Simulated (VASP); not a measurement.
# LiZn15HO16 (a cell with a defect) in VASP: notebook

The runs below take LiZn15HO16 (a cell with a defect) through single point, with HSE06.

All numbers are computed with VASP 6.6.1; they aren't measurements. Logs are shortened: lines on timing, memory, paths and dates and some standing lists are left out, and cuts for length are marked.

## (1) The cell of the first run

The cell holds a defect, 33 atoms: a = 6.559 Å, b = 6.559 Å, c = 10.587 Å, α = 90.00°, β = 90.00°, γ = 120.00°.

## (2) Single point, HSE06

POSCAR

```
LiZn15HO16
1.0
    6.5590399500      0.0000000000      0.0000000000
   -3.2795199700      5.6802952200      0.0000000000
    0.0000000000      0.0000000000     10.5865021000
Zn O Li H
15 16 1 1
Direct
    0.1617723820      0.3251757480      0.2523606060
    0.3363114240      0.1686181030      0.0029881800
    0.1571209940      0.3158017700      0.7574810870
    0.3260706570      0.1636354450      0.4970468750
    0.1616981570      0.8377273580      0.2522667960
    0.3325859850      0.6667869230      0.0086281770
    0.1572219450      0.8420912200      0.7573269770
    0.6659469190      0.3335153840      0.2558104600
    0.8307045970      0.1686260270      0.0030124880
    0.6659022150      0.3334260760      0.7482656130
    0.8358486290      0.1636116040      0.4970652690
    0.6742868840      0.8376585510      0.2523657420
    0.8307218320      0.6630783180      0.0029432300
    0.6833908320      0.8421566800      0.7573898470
    0.8357871100      0.6733194660      0.4970337070
    0.3353361140      0.1682446040      0.1880286660
    0.1653115560      0.3323550430      0.4370272720
    0.3303916190      0.1656349140      0.6896170800
    0.1662305140      0.3340526270      0.9428138160
    0.3325650090      0.6668494280      0.1966371690
    0.1651625830      0.8342458320      0.4368968740
    0.3325834340      0.6666055850      0.7074840340
    0.1662380320      0.8331003070      0.9427329550
    0.8312193970      0.1682052440      0.1880359900
    0.6659009840      0.3334949720      0.4422250710
    0.8336856410      0.1656775440      0.6896483260
    0.6659163880      0.3334480930      0.9358588380
    0.8311575180      0.6640546750      0.1879838000
    0.6671634170      0.8341647860      0.4369837440
    0.8336913090      0.6689617730      0.6896059500
    0.6652655450      0.8331374450      0.9427511940
    0.3324862180      0.6670547280      0.4244489430
    0.3325385170      0.6662041320      0.6441100950
```

INCAR.step1

```
SYSTEM = LiZn15HO16
PREC = Accurate ; ENCUT = 520
EDIFF = 1E-5 ; ISMEAR = -1
SIGMA = 0.01 ; LREAL = Auto
LASPH = .TRUE. ; NELM = 80
ALGO = Normal ; ISIF = 2
LWAVE = .TRUE. ; LCHARG = .FALSE.
NBANDS = 162 ; GGA = PE
LUSENCCL = .FALSE.
```

INCAR.step2

```
SYSTEM = LiZn15HO16
PREC = Accurate ; ENCUT = 520
EDIFF = 1E-6 ; ISMEAR = -1
SIGMA = 0.01 ; LREAL = Auto
LASPH = .TRUE. ; NELM = 80
ALGO = Normal ; ISIF = 2
LWAVE = .FALSE. ; LCHARG = .FALSE.
GGA = PE ; LHFCALC = .TRUE.
HFSCREEN = 0.2079 ; PRECFOCK = Fast
NBANDS = 162 ; ISTART = 1
LUSENCCL = .FALSE.
```

KPOINTS

```
Automatic mesh
0
G
  1 1 1
  0 0 0
```

Potentials or basis: VASP PAW PBE potentials, release 64 (Zn, O, Li_sv, H).

Launch:

```sh
> cat potpaw_PBE.64/Zn/POTCAR potpaw_PBE.64/O/POTCAR potpaw_PBE.64/Li_sv/POTCAR potpaw_PBE.64/H/POTCAR > POTCAR
> cp INCAR.step1 INCAR
> mpirun -np 1 vasp_gam > vasp.out
> cp INCAR.step2 INCAR
> mpirun -np 1 vasp_gam > vasp.out
```

OUTCAR:

```text
SYSTEM = LiZn15HO16
   PREC = Accurate
   ENCUT = 520
   EDIFF = 1E-6
   ISMEAR = -1
   LREAL = Auto
   LASPH = .TRUE.
   NELM = 80
   ISIF = 2
   GGA = PE
   LHFCALC = .TRUE.
   HFSCREEN = 0.2079
   PRECFOCK = Fast
   ISTART = 1

 ion  position               nearest neighbor table
   1  0.162  0.325  0.252-  17 1.96  16 2.00  24 2.00  20 2.03  32 2.66
   2  0.336  0.169  0.003-  16 1.96  27 2.00  19 2.01  23 2.01
   3  0.157  0.316  0.757-  19 1.96  26 1.97  18 1.97  22 2.06
   4  0.326  0.164  0.497-  21 1.98  17 1.98  25 2.02  18 2.04
   5  0.162  0.838  0.252-  21 1.95  16 2.00  28 2.00  20 2.03  32 2.66
   6  0.333  0.667  0.009-  20 1.99  23 2.01  31 2.01  19 2.01
   7  0.157  0.842  0.757-  23 1.97  30 1.97  18 1.97  22 2.06
   8  0.666  0.334  0.256-  25 1.97  28 2.01  24 2.01  16 2.01
   9  0.831  0.169  0.003-  24 1.96  27 2.00  19 2.01  31 2.01
  10  0.666  0.333  0.748-  27 1.99  18 2.00  26 2.00  30 2.00
  11  0.836  0.164  0.497-  17 1.98  29 1.98  25 2.02  26 2.04
  12  0.674  0.838  0.252-  29 1.95  28 2.00  24 2.00  20 2.03  32 2.66
  13  0.831  0.663  0.003-  28 1.96  27 2.00  31 2.01  23 2.01
  14  0.683  0.842  0.757-  31 1.97  26 1.97  30 1.97  22 2.06
  15  0.836  0.673  0.497-  21 1.98  29 1.98  25 2.02  30 2.04
  16  0.335  0.168  0.188-   2 1.96   5 2.00   1 2.00   8 2.01
  17  0.165  0.332  0.437-  32 1.91   1 1.96  11 1.98   4 1.98
  18  0.330  0.166  0.690-   7 1.97   3 1.97  10 2.00   4 2.04
[... 11 lines left out ...]
  30  0.834  0.669  0.690-   7 1.97  14 1.97  10 2.00  15 2.04
  31  0.665  0.833  0.943-  14 1.97  13 2.01   9 2.01   6 2.01
  32  0.332  0.667  0.424-  21 1.90  29 1.91  17 1.91   5 2.66  12 2.66   1 2.66
  33  0.333  0.666  0.644-  22 0.67

 -----------------------------------------------------------------------------
|                                                                             |
|           W    W    AA    RRRRR   N    N  II  N    N   GGGG   !!!           |
|           W    W   A  A   R    R  NN   N  II  NN   N  G    G  !!!           |
|           W    W  A    A  R    R  N N  N  II  N N  N  G       !!!           |
|           W WW W  AAAAAA  RRRRR   N  N N  II  N  N N  G  GGG   !            |
|           WW  WW  A    A  R   R   N   NN  II  N   NN  G    G                |
|           W    W  A    A  R    R  N    N  II  N    N   GGGG   !!!           |
|                                                                             |
|     The distance between some ions is very small. Please check the          |
|     nearest-neighbor list in the OUTCAR file.                               |
|     I HOPE YOU KNOW WHAT YOU ARE DOING!                                     |
|                                                                             |
 -----------------------------------------------------------------------------

  LATTYP: Found a hexagonal cell.
 ALAT       =     6.5590399500
 C/A-ratio  =     1.6140322640

  Lattice vectors:

 A1 = (   6.5590399500,   0.0000000000,   0.0000000000)
 A2 = (  -3.2795199700,   5.6802952200,   0.0000000000)
 A3 = (   0.0000000000,   0.0000000000,  10.5865021000)

Analysis of symmetry for initial positions (statically):
=====================================================================
 Subroutine PRICEL returns:
 Original cell was already a primitive cell.

 Routine SETGRP: Setting up the symmetry group for a
 hexagonal supercell.

 Subroutine GETGRP returns: Found  1 space group operations
 (whereof  1 operations were pure point group operations)
 out of a pool of 24 trial point group operations.

The static configuration has the point symmetry C_1 .

Analysis of symmetry for dynamics (positions and initial velocities):
=====================================================================
 Subroutine PRICEL returns:
 Original cell was already a primitive cell.

 Routine SETGRP: Setting up the symmetry group for a
 hexagonal supercell.

 Subroutine GETGRP returns: Found  1 space group operations
 (whereof  1 operations were pure point group operations)
 out of a pool of 24 trial point group operations.

The dynamic configuration has the point symmetry C_1 .

 Subroutine INISYM returns: Found  1 space group operations
 (whereof  1 operations are pure point group operations),
 and found     1 'primitive' translations

----------------------------------------------------------------------------------------

                                     Primitive cell

  volume of cell :     394.4243

  direct lattice vectors                    reciprocal lattice vectors
     6.559039950  0.000000000  0.000000000     0.152461337  0.088023594 -0.000000000
    -3.279519970  5.680295220  0.000000000     0.000000000  0.176047188  0.000000000
     0.000000000  0.000000000 10.586502100     0.000000000 -0.000000000  0.094459907

  length of vectors
     6.559039950  6.559039947 10.586502100     0.176047188  0.176047188  0.094459907

  position of ions in fractional coordinates (direct lattice)
     0.161772382  0.325175748  0.252360606
     0.336311424  0.168618103  0.002988180
     0.157120994  0.315801770  0.757481087
     0.326070657  0.163635445  0.497046875
     0.161698157  0.837727358  0.252266796
     0.332585985  0.666786923  0.008628177
[... 25 lines left out ...]
     0.332486218  0.667054728  0.424448943
     0.332538517  0.666204132  0.644110095

  ion indices of the primitive-cell ions
   primitive index   ion index
                 1           1
                 2           2
                 3           3
                 4           4
                 5           5
                 6           6
[... 25 lines left out ...]
                32          32
                33          33

----------------------------------------------------------------------------------------

 KPOINTS: Automatic mesh

Automatic generation of k-mesh.
 Grid dimensions read from file:
 generate k-points for:    1    1    1

 Generating k-lattice:

  Cartesian coordinates                     Fractional coordinates (reciprocal lattice)
     0.152461337  0.088023594 -0.000000000     1.000000000  0.000000000  0.000000000
     0.000000000  0.176047188  0.000000000     0.000000000  1.000000000  0.000000000
     0.000000000 -0.000000000  0.094459907     0.000000000  0.000000000  1.000000000

  Length of vectors
     0.176047188  0.176047188  0.094459907

  Shift w.r.t. Gamma in fractional coordinates (k-lattice)
     0.000000000  0.000000000  0.000000000

 Subroutine IBZKPT returns following result:
 ===========================================

 Found      1 irreducible k-points:

 Following reciprocal coordinates:
            Coordinates               Weight
  0.000000  0.000000  0.000000      1.000000
   k-points           NKPTS =      1   k-points in BZ     NKDIM =      1   number of bands    NBANDS=    162
   number of dos      NEDOS =    301   number of ions     NIONS =     33
   total plane-waves  NPLWV = 200000
   dimension x,y,z NGX =    50 NGY =   50 NGZ =   80
   dimension x,y,z NGXF=   100 NGYF=  100 NGZF=  160
   ions per type =              15  16   1   1
   NGX,Y,Z   is equivalent  to a cutoff of  12.67, 12.67, 12.56 a.u.
   NGXF,Y,Z  is equivalent  to a cutoff of  25.35, 25.35, 25.13 a.u.
 SYSTEM =  LiZn15HO16
   PREC   = accura    normal or accurate (medium, high low for compatibility)
   ISTART =      1    job   : 0-new  1-cont  2-samecut
   ICHARG =      0    charge: 1-file 2-atom 10-const
   ISPIN  =      1    spin polarized calculation?
   LNONCOLLINEAR =      F non collinear calculations
   LSORBIT =      F    spin-orbit coupling
   LASPH  =      T    aspherical Exc in radial PAW
   ENCUT  =  520.0 eV  38.22 Ry    6.18 a.u.  12.20 12.20 19.68*2*pi/ulx,y,z
   NELM   =     80;   NELMIN=  2; NELMDL=  0     # of ELM steps
   EDIFF  = 0.1E-05   stopping-criterion for ELM
   LREAL  =      T    real-space projection
   EDIFFG = 0.1E-04   stopping-criterion for IOM
   NSW    =      0    number of steps for IOM
   IBRION =     -1    ionic relax: 0-MD 1-quasi-New 2-CG
   NFREE  =      0    steps in history (QN), initial steepest desc. (CG)
   ISIF   =      2    stress and relaxation
   ISYM   =      3    0-nonsym 1-usesym 2-fastsym
   POTIM  = 0.5000    time-step for ionic-motion
   TEBEG  =    0.0;   TEEND  =   0.0 temperature during run
   PSTRESS=    0.0 pullay stress
   NELECT =     280.0000    total number of electrons
   NUPDOWN=      -1.0000    fix difference up-down
   EMIN   =  10.00;   EMAX   =-10.00  energy-range for DOS
   EFERMI =   0.00;   METHOD = LEGACY
   ISMEAR =    -1;   SIGMA  =   0.01  broadening in eV -4-tet -1-fermi 0-gaus
   EFERMI_NEDOS =   21; number of points for ismear=-14 and -15
   IALGO  =     38    algorithm
   IMIX   =      1    mixing-type and parameters
     AMIX     =   0.40;   BMIX     =  1.00
     AMIX_MAG =   1.60;   BMIX_MAG =  1.00
  volume/ion in A,a.u.               =      11.95        80.66
  Fermi-wavevector in a.u.,A,eV,Ry     =   1.460404  2.759763 29.018223  2.132779
  Thomas-Fermi vector in A             =   2.576857
   LORBIT       =      0    0 simple, 1 ext, 2 COOP (PROOUT), +10 PAW based schemes
   GGA     = PE    functional components
   LHFCALC =     T    Hartree Fock is set to
   PRECFOCK=fast      Normal, Fast or Accurate (Low or Medium for compatibility)
   ENCUT4O =  -1.0   cutoff for four orbital integrals eV
   NKREDX  =     1    reduce k-point grid by
   NKREDY  =     1    reduce k-point grid by
   NKREDZ  =     1    reduce k-point grid by
   AEXX    =    0.2500 exact exchange contribution
   HFSCREEN=    0.2079 screening length (either q_TF or 0.3 A-1)
   HFSCREENC=   0.2079 screening length for correlation (either q_TF or 0.3 A-1)
   ENCUTFOCK=  -1.0 apply spherical cutoff to Coloumb kernel
   IVDW    =     0    specifies the selected vdW correction
   LEPSILON=     F    determine dielectric tensor
   LRPA    =     F    only Hartree local field effects (RPA)
 non-spin polarized calculation
  energy-cutoff  :      520.00
  volume of cell :      394.42
 maximum number of plane-waves:      5306
 NGX is ok and might be reduce to    50
  NGX = 28; NGY = 28; NGZ = 42

 number of electron     280.0000021 magnetization

 Free energy of the ion-electron system (eV)
  ---------------------------------------------------
  ext. energy  EPLUGINS =         0.00000000
  ---------------------------------------------------
  free energy    TOTEN  =      -178.34083070 eV

  energy without entropy =     -178.34083070  energy(sigma->0) =     -178.34083070

 E-fermi :   0.1476     XC(G=0):  -8.6150

 val. band max:       -0.1873089998   @ k =   0.0000   0.0000   0.0000
 cond. band min:       2.3355607200   @ k =   0.0000   0.0000   0.0000
 fundamental gap:      2.5228697198
 Fermi energy:         0.1475868996

 k-point     1 :       0.0000    0.0000    0.0000
  band No.  band energies     occupation
      1     -45.7063      2.00000
      2     -24.5516      2.00000
      3     -19.4195      2.00000
      4     -19.1187      2.00000
      5     -18.9630      2.00000
      6     -18.8764      2.00000
[... 144 lines left out ...]
    151       7.5556      0.00000
    152       7.5564      0.00000
 [bands above 152 left out]

------------------------ aborting loop because EDIFF is reached ----------------------------------------

  FORCE on cell =-STRESS in cart. coord.  units (eV):
  Direction    XX          YY          ZZ          XY          YZ          ZX
  --------------------------------------------------------------------------------------
  -------------------------------------------------------------------------------------
  Total       -0.3799531     -0.3819029     26.6752738     -0.0082873      0.0997548     -0.0475256
  in kB       -1.5433943     -1.5513145    108.3567064     -0.0336634      0.4052107     -0.1930520
  external PRESSURE =      35.0873325 kB  Pullay stress =       0.0000000 kB

 VOLUME and BASIS-vectors are now :
 -----------------------------------------------------------------------------
  energy-cutoff  :      520.00
  volume of cell :      394.42
      direct lattice vectors                 reciprocal lattice vectors
     6.559039950  0.000000000  0.000000000     0.152461337  0.088023594 -0.000000000
    -3.279519970  5.680295220  0.000000000     0.000000000  0.176047188  0.000000000
     0.000000000  0.000000000 10.586502100     0.000000000 -0.000000000  0.094459907

 POSITION                                       TOTAL-FORCE (eV/Angst)
 -----------------------------------------------------------------------------------
     -0.00535      1.84709      2.67162        -0.001115      0.002001      0.015452
      1.65289      0.95780      0.03163         0.000219      0.000116      0.010490
     -0.00512      1.79385      8.01908         0.000509     -0.030224      0.076867
      1.60206      0.92950      5.26199        -0.012633     -0.007299     -0.040091
     -1.68676      4.75854      2.67062         0.002555     -0.002648      0.014910
     -0.00530      3.78755      0.09134         0.000494     -0.000776      0.030754
[... 25 lines left out ...]
     -0.00683      3.78907      4.49343         0.008933     -0.004444      0.285858
     -0.00370      3.78424      6.81887         0.077718     -0.172502    -52.499093
 -----------------------------------------------------------------------------------
    total drift:                               -0.003286     -0.002679     -0.006213

  FREE ENERGIE OF THE ION-ELECTRON SYSTEM (eV)
  ---------------------------------------------------
  free  energy   TOTEN  =      -178.3408307003 eV

  energy  without entropy=     -178.3408307003  energy(sigma->0) =     -178.34083070
```

It took 8.3 min on 1 × NVIDIA H100 80GB with 1 thread of Intel Xeon Platinum 8481C at 2.70GHz (Sapphire Rapids), shared host; peak memory 1.4 GiB.

Results:

```yaml
Free_energy: -178.3408 eV
Largest_force: 52.499 eV/Å
Band_gap_on_the_k_mesh: 2.52 eV
```

Forces on the atoms (eV/Å):
```
Zn   -0.001   0.002   0.015
Zn    0.000   0.000   0.010
Zn    0.001  -0.030   0.077
Zn   -0.013  -0.007  -0.040
Zn    0.003  -0.003   0.015
Zn    0.000  -0.001   0.031
Zn   -0.025   0.015   0.079
Zn    0.000  -0.001   0.009
Zn    0.000   0.000   0.011
Zn    0.002   0.000   0.006
Zn    0.013  -0.008  -0.040
Zn   -0.002   0.000   0.011
Zn    0.000   0.000   0.011
Zn    0.026   0.015   0.077
Zn    0.000   0.015  -0.040
O     0.011   0.008  -0.013
O    -0.003   0.014   0.013
O     0.013   0.009   0.013
O    -0.002   0.011  -0.023
O     0.001   0.001  -0.022
O     0.011  -0.006   0.016
O    -0.080   0.174  52.022
O     0.009  -0.005  -0.025
O    -0.008   0.004  -0.011
O     0.001   0.000   0.034
O    -0.017   0.008   0.014
O    -0.002   0.000  -0.029
O     0.001  -0.011  -0.013
O    -0.013  -0.006   0.015
O    -0.003  -0.018   0.013
O    -0.009  -0.005  -0.024
Li    0.009  -0.004   0.286
H     0.078  -0.173 -52.499
```

Caveat: the k points lie up to 1.11 Å⁻¹ apart; the cutoff is under 1.25 times the usual one of these potentials, so pressure, stress and relaxed cells hold a basis-set (Pulay) error; atoms lie so close that the PAW spheres overlap strongly, which falsifies energies and pressures; the PAW data sets were made with another functional, which shifts forces and pressure a little.

## (3) Single point, HSE06

Edit POSCAR of step 2 so:

```diff
@@ -29,3 +29,3 @@
     0.1651625830      0.8342458320      0.4368968740
-    0.3325834340      0.6666055850      0.7074840340
+    0.3325837260      0.6666080800      0.7078992710
     0.1662380320      0.8331003070      0.9427329550
@@ -40,2 +40,2 @@
     0.3324862180      0.6670547280      0.4244489430
-    0.3325385170      0.6662041320      0.6441100950
+    0.3325339780      0.6661674010      0.6372876910
```

INCAR.step1

```
SYSTEM = LiZn15HO16
PREC = Accurate
ENCUT = 520
EDIFF = 1E-5
ISMEAR = -1
SIGMA = 0.01
LREAL = Auto
LASPH = .True.
NELM = 80
ALGO = Normal
ISIF = 2
LWAVE = .True.
GGA = PE
NBANDS = 162
LUSENCCL = .False.
```

INCAR.step2

```
SYSTEM = LiZn15HO16
PREC = Accurate
ENCUT = 520
EDIFF = 1E-6
ISMEAR = -1
SIGMA = 0.01
LREAL = Auto
LASPH = .True.
NELM = 80
ALGO = Normal
ISIF = 2
LWAVE = .False.
LCHARG = .True.
GGA = PE
LHFCALC = .True.
HFSCREEN = 0.2079
PRECFOCK = Fast
LELF = .True.
LVHAR = .True.
ISTART = 1
NBANDS = 162
LUSENCCL = .False.
```

KPOINTS

```
Automatic mesh
0
Gamma
  1 1 1
  0 0 0
```

Potentials or basis: VASP PAW PBE potentials, release 64 (Zn, O, Li_sv, H).

Launch:

```sh
> cat potpaw_PBE.64/Zn/POTCAR potpaw_PBE.64/O/POTCAR potpaw_PBE.64/Li_sv/POTCAR potpaw_PBE.64/H/POTCAR > POTCAR
> cp INCAR.step1 INCAR
> mpirun -np 1 vasp_gam > vasp.out
> cp INCAR.step2 INCAR
> mpirun -np 1 vasp_gam > vasp.out
```

Wall time 8.3 min (1 × NVIDIA H100 80GB with 1 thread of Intel Xeon Platinum 8481C at 2.70GHz (Sapphire Rapids), shared host); peak memory 1.4 GiB.

It converged, with:

| Quantity | Value |
| --- | --- |
| Free energy | -181.3059 eV |
| Largest force | 27.212 eV/Å |
| Band gap on the k mesh | 2.52 eV |

Forces in eV/Å, atoms in the order of the input:
```
Zn   -0.001   0.002   0.008
Zn    0.000   0.000   0.004
Zn    0.000  -0.023   0.059
Zn   -0.009  -0.005  -0.027
Zn    0.003  -0.003   0.007
Zn    0.000  -0.001   0.023
Zn   -0.020   0.012   0.062
Zn    0.000  -0.001   0.006
Zn   -0.001   0.000   0.004
Zn    0.002   0.000   0.001
Zn    0.009  -0.006  -0.026
Zn   -0.002   0.000   0.004
Zn    0.000  -0.001   0.005
Zn    0.020   0.012   0.059
Zn    0.000   0.011  -0.026
O     0.010   0.007  -0.009
O    -0.003   0.027   0.017
O     0.015   0.010   0.001
O    -0.002   0.011  -0.015
O     0.001   0.001  -0.017
O     0.021  -0.012   0.020
O    -0.039   0.088  26.847
O     0.009  -0.005  -0.018
O    -0.007   0.003  -0.007
O     0.001   0.000   0.029
O    -0.019   0.009   0.001
O    -0.002  -0.001  -0.024
O     0.001  -0.010  -0.008
O    -0.024  -0.012   0.019
O    -0.003  -0.019   0.000
O    -0.009  -0.005  -0.016
Li    0.009  -0.004   0.229
H     0.039  -0.086 -27.212
```

Levels at points of the mesh, in eV from the valence-band top:
| k point | band 136 | band 137 | band 138 | band 139 | band 140 | band 141 | band 142 | band 143 | band 144 | band 145 |
| --- | --- | --- | --- | --- | --- | --- | --- | --- | --- | --- |
| (0.00, 0.00, 0.00) | -0.46 | -0.46 | -0.07 | 0.00 | 0.00 | 2.52 | 5.09 | 5.31 | 6.91 | 7.19 |

Caveat: the k points lie up to 1.11 Å⁻¹ apart; the cutoff is under 1.25 times the usual one of these potentials, so pressure, stress and relaxed cells hold a basis-set (Pulay) error; the PAW data sets were made with another functional, which shifts forces and pressure a little.

(Continued in part 2 of 3.)
